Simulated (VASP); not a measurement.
# NbB2 (P6/mmm) in VASP: notebook

Runs on NbB2. Level: PBEsol. Tasks: relaxation of cell and atoms.

Everything below comes from runs of VASP 6.6.1. Logs are shortened: lines on timing, memory, paths and dates and some standing lists are left out, and cuts for length are marked.

**1. The cell of the first run**

Symmetry: P6/mmm, No. 191, hexagonal system. The conventional cell has a = 2.967 Å, b = 2.967 Å, c = 3.140 Å, α = 90.00°, β = 90.00°, γ = 120.00°. Within 3.2 Å of Nb (site symmetry 6/mmm) lie 12 B at 2.32 Å and 8 Nb at 2.97 to 3.14 Å. Within 2.4 Å of B (site symmetry -6m2) lie 3 B at 1.71 Å and 6 Nb at 2.32 Å.

**2. Relaxation of cell and atoms, PBEsol, target pressure 50 GPa, at which the enthalpy is minimised**

INCAR reads:

```
SYSTEM = NbB2
PREC = Accurate
ENCUT = 600
EDIFF = 1E-6
ISMEAR = 0
SIGMA = 0.1
LREAL = .FALSE.
LASPH = .TRUE.
NELM = 80
ALGO = Normal
ISIF = 3
LWAVE = .FALSE.
LCHARG = .FALSE.
GGA = PS
IBRION = 2
NSW = 70
EDIFFG = -0.008
PSTRESS = 500.0
```

KPOINTS reads:

```
Automatic mesh
0
G
  15 15 12
  0 0 0
```

POSCAR reads:

```
NbB2
1.0
    2.9673470326      0.0000000000      0.0000000000
   -1.4836735163      2.5697979121      0.0000000000
    0.0000000000      0.0000000000      3.1398598049
Nb B
1 2
Direct
    0.0000000000      0.0000000000      0.0000000000
    0.3333333333      0.6666666667      0.5000000000
    0.6666666667      0.3333333333      0.5000000000
```

Potentials or basis: VASP PAW PBE potentials, release 64 (Nb_sv, B).

Command:

```
$ cat potpaw_PBE.64/Nb_sv/POTCAR potpaw_PBE.64/B/POTCAR > POTCAR
$ mpirun -np 1 vasp_std > vasp.out
```

OUTCAR:

```text
SYSTEM = NbB2
   PREC = Accurate
   ENCUT = 600
   EDIFF = 1E-6
   ISMEAR = 0
   LREAL = .FALSE.
   LASPH = .TRUE.
   NELM = 80
   ISIF = 3
   GGA = PS
   IBRION = 2
   NSW = 70
   EDIFFG = -0.008
   PSTRESS = 500.0

 ion  position               nearest neighbor table
   1  0.000  0.000  0.000-   2 2.32   3 2.32   2 2.32   3 2.32   3 2.32   3 2.32   2 2.32   2 2.32
                             3 2.32   3 2.32   2 2.32   2 2.32
   2  0.333  0.667  0.500-   3 1.71   3 1.71   3 1.71   1 2.32   1 2.32   1 2.32   1 2.32   1 2.32
                             1 2.32
   3  0.667  0.333  0.500-   2 1.71   2 1.71   2 1.71   1 2.32   1 2.32   1 2.32   1 2.32   1 2.32
                             1 2.32

  LATTYP: Found a hexagonal cell.
 ALAT       =     2.9673470326
 C/A-ratio  =     1.0581370397

  Lattice vectors:

 A1 = (   2.9673470326,   0.0000000000,   0.0000000000)
 A2 = (  -1.4836735163,   2.5697979121,   0.0000000000)
 A3 = (   0.0000000000,   0.0000000000,   3.1398598049)

Analysis of symmetry for initial positions (statically):
=====================================================================
 Subroutine PRICEL returns:
 Original cell was already a primitive cell.

 Routine SETGRP: Setting up the symmetry group for a
 hexagonal supercell.

 Subroutine GETGRP returns: Found 24 space group operations
 (whereof 24 operations were pure point group operations)
 out of a pool of 24 trial point group operations.

The static configuration has the point symmetry D_6h.

Analysis of symmetry for dynamics (positions and initial velocities):
=====================================================================
 Subroutine PRICEL returns:
 Original cell was already a primitive cell.

 Routine SETGRP: Setting up the symmetry group for a
 hexagonal supercell.

 Subroutine GETGRP returns: Found 24 space group operations
 (whereof 24 operations were pure point group operations)
 out of a pool of 24 trial point group operations.

The dynamic configuration has the point symmetry D_6h.

 Subroutine INISYM returns: Found 24 space group operations
 (whereof 24 operations are pure point group operations),
 and found     1 'primitive' translations

----------------------------------------------------------------------------------------

                                     Primitive cell

  volume of cell :      23.9429

  direct lattice vectors                    reciprocal lattice vectors
     2.967347033  0.000000000  0.000000000     0.337001365  0.194567829  0.000000000
    -1.483673516  2.569797912  0.000000000     0.000000000  0.389135657  0.000000000
     0.000000000  0.000000000  3.139859805     0.000000000  0.000000000  0.318485557

  length of vectors
     2.967347033  2.967347033  3.139859805     0.389135657  0.389135657  0.318485557

  position of ions in fractional coordinates (direct lattice)
     0.000000000  0.000000000  0.000000000
     0.333333333  0.666666667  0.500000000
     0.666666667  0.333333333  0.500000000

  ion indices of the primitive-cell ions
   primitive index   ion index
                 1           1
                 2           2
                 3           3

----------------------------------------------------------------------------------------

 KPOINTS: Automatic mesh

Automatic generation of k-mesh.
 Grid dimensions read from file:
 generate k-points for:   15   15   12

 Generating k-lattice:

  Cartesian coordinates                     Fractional coordinates (reciprocal lattice)
     0.022466758  0.012971189  0.000000000     0.066666667 -0.000000000  0.000000000
     0.000000000  0.025942377  0.000000000     0.000000000  0.066666667  0.000000000
     0.000000000  0.000000000  0.026540463     0.000000000  0.000000000  0.083333333

  Length of vectors
     0.025942377  0.025942377  0.026540463

  Shift w.r.t. Gamma in fractional coordinates (k-lattice)
     0.000000000  0.000000000  0.000000000

 Subroutine IBZKPT returns following result:
 ===========================================

 Found    189 irreducible k-points:

 Following reciprocal coordinates:
            Coordinates               Weight
  0.000000  0.000000  0.000000      1.000000
  0.066667 -0.000000  0.000000      6.000000
  0.133333  0.000000  0.000000      6.000000
  0.200000 -0.000000  0.000000      6.000000
  0.266667  0.000000  0.000000      6.000000
  0.333333  0.000000  0.000000      6.000000
[... 16 lines left out ...]
  0.333333  0.200000  0.000000     12.000000
  0.400000  0.200000  0.000000      6.000000
 [... further k-points ...]
   k-points           NKPTS =    189   k-points in BZ     NKDIM =    189   number of bands    NBANDS=     13
   number of dos      NEDOS =    301   number of ions     NIONS =      3
   total plane-waves  NPLWV =  16128
   dimension x,y,z NGX =    24 NGY =   24 NGZ =   28
   dimension x,y,z NGXF=    48 NGYF=   48 NGZF=   56
   ions per type =               1   2
   NGX,Y,Z   is equivalent  to a cutoff of  13.45, 13.45, 14.83 a.u.
   NGXF,Y,Z  is equivalent  to a cutoff of  26.89, 26.89, 29.65 a.u.
 SYSTEM =  NbB2
   PREC   = accura    normal or accurate (medium, high low for compatibility)
   ISTART =      0    job   : 0-new  1-cont  2-samecut
   ICHARG =      2    charge: 1-file 2-atom 10-const
   ISPIN  =      1    spin polarized calculation?
   LNONCOLLINEAR =      F non collinear calculations
   LSORBIT =      F    spin-orbit coupling
   LASPH  =      T    aspherical Exc in radial PAW
   ENCUT  =  600.0 eV  44.10 Ry    6.64 a.u.   5.93  5.93  6.27*2*pi/ulx,y,z
   NELM   =     80;   NELMIN=  2; NELMDL= -5     # of ELM steps
   EDIFF  = 0.1E-05   stopping-criterion for ELM
   LREAL  =      F    real-space projection
   EDIFFG = -.8E-02   stopping-criterion for IOM
   NSW    =     70    number of steps for IOM
   IBRION =      2    ionic relax: 0-MD 1-quasi-New 2-CG
   NFREE  =      1    steps in history (QN), initial steepest desc. (CG)
   ISIF   =      3    stress and relaxation
   ISYM   =      2    0-nonsym 1-usesym 2-fastsym
   POTIM  = 0.5000    time-step for ionic-motion
   TEBEG  =    0.0;   TEEND  =   0.0 temperature during run
   PSTRESS=  500.0 pullay stress
   NELECT =      19.0000    total number of electrons
   NUPDOWN=      -1.0000    fix difference up-down
   EMIN   =  10.00;   EMAX   =-10.00  energy-range for DOS
   EFERMI =   0.00;   METHOD = LEGACY
   ISMEAR =     0;   SIGMA  =   0.10  broadening in eV -4-tet -1-fermi 0-gaus
   EFERMI_NEDOS =   21; number of points for ismear=-14 and -15
   IALGO  =     38    algorithm
   IMIX   =      4    mixing-type and parameters
     AMIX     =   0.40;   BMIX     =  1.00
     AMIX_MAG =   1.60;   BMIX_MAG =  1.00
  volume/ion in A,a.u.               =       7.98        53.86
  Fermi-wavevector in a.u.,A,eV,Ry     =   1.515654  2.864171 31.255414  2.297208
  Thomas-Fermi vector in A             =   2.625149
   LORBIT       =      0    0 simple, 1 ext, 2 COOP (PROOUT), +10 PAW based schemes
   GGA     = PS    functional components
   LHFCALC =     F    Hartree Fock is set to
   AEXX    =    0.0000 exact exchange contribution
   IVDW    =     0    specifies the selected vdW correction
   LEPSILON=     F    determine dielectric tensor
   LRPA    =     F    only Hartree local field effects (RPA)
 conjugate gradient relaxation of ions
 non-spin polarized calculation
 Gauss-broadening in eV      SIGMA  =   0.10
  energy-cutoff  :      600.00
  volume of cell :       23.94
 maximum number of plane-waves:       816
 NGX is ok and might be reduce to    24
   NGX = 11   NGY = 11   NGZ = 13

--------------------------------------- Ionic step        1  -------------------------------------------

 number of electron      19.0000000 magnetization

 Free energy of the ion-electron system (eV)
  ---------------------------------------------------
  ext. energy  EPLUGINS =         0.00000000
  ---------------------------------------------------
  free energy    TOTEN  =       -26.93011559 eV

  energy without entropy =      -26.92604990  energy(sigma->0) =      -26.92808275

------------------------ aborting loop because EDIFF is reached ----------------------------------------

  FORCE on cell =-STRESS in cart. coord.  units (eV):
  Direction    XX          YY          ZZ          XY          YZ          ZX
  --------------------------------------------------------------------------------------
  -------------------------------------------------------------------------------------
  Total        7.7201492      7.7201492      7.4708151      0.0000000      0.0000000      0.0000000
  in kB      516.6051235    516.6051235    499.9205627      0.0000000      0.0000000      0.0000000
  external PRESSURE =      11.0436033 kB  Pullay stress =     500.0000000 kB

 VOLUME and BASIS-vectors are now :
 -----------------------------------------------------------------------------
  energy-cutoff  :      600.00
  volume of cell :       23.94
      direct lattice vectors                 reciprocal lattice vectors
     2.967347033  0.000000000  0.000000000     0.337001365  0.194567829  0.000000000
    -1.483673516  2.569797912  0.000000000     0.000000000  0.389135657  0.000000000
     0.000000000  0.000000000  3.139859805     0.000000000  0.000000000  0.318485557
[... 87 lines left out ...]
  FREE ENERGIE OF THE ION-ELECTRON SYSTEM (eV)
  ---------------------------------------------------
  free  energy   TOTEN  =       -26.9520705673 eV

  energy  without entropy=      -26.9478746277  energy(sigma->0) =      -26.94997260

  enthalpy is  TOTEN    =       -19.4584681385 eV   P V=        7.4936024288

--------------------------------------- Ionic step        4  -------------------------------------------

 number of electron      19.0000000 magnetization

 Free energy of the ion-electron system (eV)
  ---------------------------------------------------
  ext. energy  EPLUGINS =         0.00000000
  ---------------------------------------------------
  free energy    TOTEN  =       -26.94610185 eV

  energy without entropy =      -26.94167832  energy(sigma->0) =      -26.94389008

 E-fermi :  14.5346     XC(G=0): -13.8898

 val. band max:       14.5223029084   @ k =   0.3333   0.0667   0.1667
 cond. band min:      14.5384045262   @ k =   0.0667   0.0667   0.5000
 fundamental gap:      0.0161016178
 Fermi energy:        14.5345704167

 k-point     1 :       0.0000    0.0000    0.0000
  band No.  band energies     occupation
      1     -40.9879      2.00000
      2     -17.2410      2.00000
      3     -16.6438      2.00000
      4     -16.6438      2.00000
      5      -0.6514      2.00000
      6       9.4465      2.00000
      7       9.4465      2.00000
      8       9.4958      2.00000
      9      11.3699      2.00000
     10      16.1133      0.00000
     11      16.1133      0.00000
     12      18.3662      0.00000
     13      18.3662      0.00000

 k-point     2 :       0.0667   -0.0000    0.0000
  band No.  band energies     occupation
      1     -40.9812      2.00000
      2     -17.2319      2.00000
      3     -16.6986      2.00000
      4     -16.6558      2.00000
      5      -0.5462      2.00000
      6       9.2142      2.00000
      7       9.4919      2.00000
      8       9.5786      2.00000
      9      11.1570      2.00000
     10      16.0562      0.00000
     11      16.3987      0.00000
[... 339 lines left out ...]
 k-point    24 :       0.4000    0.2000    0.0000
  band No.  band energies     occupation
      1     -40.8193      2.00000
      2     -17.6788      2.00000
      3     -17.1809      2.00000
      4     -17.0111      2.00000
      5       3.8488      2.00000
      6       4.6637      2.00000
      7       6.8844      2.00000
      8       9.2210      2.00000
      9      11.8559      2.00000
     10      12.3968      2.00000
     11      15.6716      0.00000
     12      17.0107      0.00000
     13      20.5362      0.00000

 [... further k-points ...]

------------------------ aborting loop because EDIFF is reached ----------------------------------------

  FORCE on cell =-STRESS in cart. coord.  units (eV):
  Direction    XX          YY          ZZ          XY          YZ          ZX
  --------------------------------------------------------------------------------------
  -------------------------------------------------------------------------------------
  Total        7.4877675      7.4877675      7.4913158      0.0000000      0.0000000     -0.0000000
  in kB      500.0200883    500.0200883    500.2570411      0.0000000      0.0000000     -0.0000000
  external PRESSURE =       0.0990725 kB  Pullay stress =     500.0000000 kB

 VOLUME and BASIS-vectors are now :
 -----------------------------------------------------------------------------
  energy-cutoff  :      600.00
  volume of cell :       23.99
      direct lattice vectors                 reciprocal lattice vectors
     2.973738754  0.000000000 -0.000000000     0.336277018  0.194149627 -0.000000000
    -1.486869377  2.575333306  0.000000000    -0.000000000  0.388299253 -0.000000000
     0.000000000  0.000000000  3.132847267     0.000000000 -0.000000000  0.319198453

 POSITION                                       TOTAL-FORCE (eV/Angst)
 -----------------------------------------------------------------------------------
      1.48687      2.57533      0.00000         0.000000      0.000000      0.000000
     -0.00000      1.71689      1.56642         0.000000     -0.000000     -0.000000
      1.48687      0.85844      1.56642        -0.000000      0.000000      0.000000
 -----------------------------------------------------------------------------------
    total drift:                                0.000000     -0.000000     -0.000000

  FREE ENERGIE OF THE ION-ELECTRON SYSTEM (eV)
  ---------------------------------------------------
  free  energy   TOTEN  =       -26.9461018451 eV

  energy  without entropy=      -26.9416783181  energy(sigma->0) =      -26.94389008

  enthalpy is  TOTEN    =       -19.4586351830 eV   P V=        7.4874666622

 reached required accuracy - stopping structural energy minimisation
```

Wall time 4 min (1 thread of Intel Xeon 8259CL, shared host); peak memory 0.21 GiB.

What came out:

* Free energy: -26.9461 eV
* Relaxed volume: 8.00 Å³/atom
* Relaxed cell: a = 2.974 Å, b = 2.974 Å, c = 3.133 Å, α = 90.00°, β = 90.00°, γ = 120.00°
* Space group after relaxing (to 0.1 Å): P6/mmm (No. 191)
* Energy change on relaxing (the run minimises the enthalpy): -5.3 meV/atom
* Ionic steps: 4
* Pressure after relaxing: 50.0 GPa
* Band gap on the k mesh: zero (an odd number of electrons rules out a gap without spin polarisation)

The path:
```tsv
step	energy change (eV)	largest force (eV/Å)	pressure (GPa)	volume (Å³)
1	0.0000	0.0000	51.10	23.94
2	-0.0589	0.0000	47.19	24.13
3	-0.0220	0.0000	49.63	24.01
4	-0.0160	0.0000	50.01	23.99
```

Final structure:
```
Nb B
1.0
     2.97374    0.00000    0.00000
    -1.48687    2.57533    0.00000
     0.00000    0.00000    3.13285
Nb B
1 2
Direct
  0.00000 0.00000 0.00000
  0.33333 0.66667 0.50000
  0.66667 0.33333 0.50000
```

Caveat: the cell is relaxed towards a set pressure, so the run minimises the enthalpy, not the energy; the PAW data sets were made with another functional, which shifts forces and pressure a little; an odd number of electrons without spin polarisation forces a metal; a magnetic or distorted state may lie lower.

**3. Relaxation of cell and atoms, PBEsol, target pressure 25 GPa, at which the enthalpy is minimised**

This run uses another cell than the first one, of 8.46 Å³/atom.

INCAR reads:

```
  PREC = Accurate
  ENCUT = 600
  EDIFF = 1E-6
  ISMEAR = 0
  SIGMA = 0.1
  LREAL = False
  LASPH = True
  NELM = 100
  ALGO = Normal
  ISIF = 3
  LWAVE = False
  LCHARG = False
  GGA = PS
  IBRION = 2
  NSW = 70
  EDIFFG = -0.008
  PSTRESS = 250.0
```

KPOINTS reads:

```
regular mesh
0
Gamma
  15 15 12
```

POSCAR reads:

```
NbB2
1.0
    3.0226573264      0.0000000000      0.0000000000
   -1.5113286632      2.6176980316      0.0000000000
    0.0000000000      0.0000000000      3.2060828532
Nb B
1 2
Direct
    0.0000000000      0.0000000000      0.0000000000
    0.3333333333      0.6666666667      0.5000000000
    0.6666666667      0.3333333333      0.5000000000
```

Potentials or basis: VASP PAW PBE potentials, release 64 (Nb_sv, B).

Command:

```
$ cat potpaw_PBE.64/Nb_sv/POTCAR potpaw_PBE.64/B/POTCAR > POTCAR
$ mpirun -np 1 vasp_std > vasp.out
```

Run time: 5.1 min. Hardware: 1 thread of Intel Xeon 8259CL, shared host; peak memory 0.21 GiB.

It converged, with:

```
Free energy                                                : -27.2695 eV
Relaxed volume                                             : 8.46 Å³/atom
Relaxed cell                                               : a = 3.027 Å, b = 3.027 Å, c = 3.200 Å, α = 90.00°, β = 90.00°, γ = 120.00°
Space group after relaxing (to 0.1 Å)                      : P6/mmm (No. 191)
Energy change on relaxing (the run minimises the enthalpy) : -1.1 meV/atom
Ionic steps                                                : 5
Pressure after relaxing                                    : 25.1 GPa
Band gap on the k mesh                                     : zero (an odd number of electrons rules out a gap without spin polarisation)
```

The path:
| step | energy change (eV) | largest force (eV/Å) | pressure (GPa) | volume (Å³) |
| --- | --- | --- | --- | --- |
| 1 | 0.0000 | 0.0000 | 25.39 | 25.37 |
| 2 | -0.0120 | 0.0000 | 24.08 | 25.44 |
| 3 | -0.0071 | 0.0000 | 24.67 | 25.41 |
| 4 | -0.0017 | 0.0000 | 25.17 | 25.38 |
| 5 | -0.0034 | 0.0000 | 25.05 | 25.39 |

Final structure:
```
Nb B
1.0
     3.02681    0.00000    0.00000
    -1.51340    2.62129    0.00000
     0.00000    0.00000    3.19982
Nb B
1 2
Direct
  0.00000 0.00000 0.00000
  0.33333 0.66667 0.50000
  0.66667 0.33333 0.50000
```

Levels at points of the mesh, in eV from the Fermi level:
| k point | band 5 | band 6 | band 7 | band 8 | band 9 | band 10 | band 11 | band 12 | band 13 |
| --- | --- | --- | --- | --- | --- | --- | --- | --- | --- |
| (0.00, 0.00, 0.00) | -14.84 | -4.79 | -4.79 | -4.74 | -3.15 | 1.43 | 1.43 | 3.56 | 3.56 |
| (0.00, 0.00, 0.50) | -12.08 | -9.07 | -2.21 | -2.21 | -2.08 | -2.08 | -1.33 | -1.33 | 0.95 |

Caveat: the cell is relaxed towards a set pressure, so the run minimises the enthalpy, not the energy; the PAW data sets were made with another functional, which shifts forces and pressure a little; an odd number of electrons without spin polarisation forces a metal; a magnetic or distorted state may lie lower.

The gap in the log of VASP goes by the Fermi energy; the results here count the filled bands.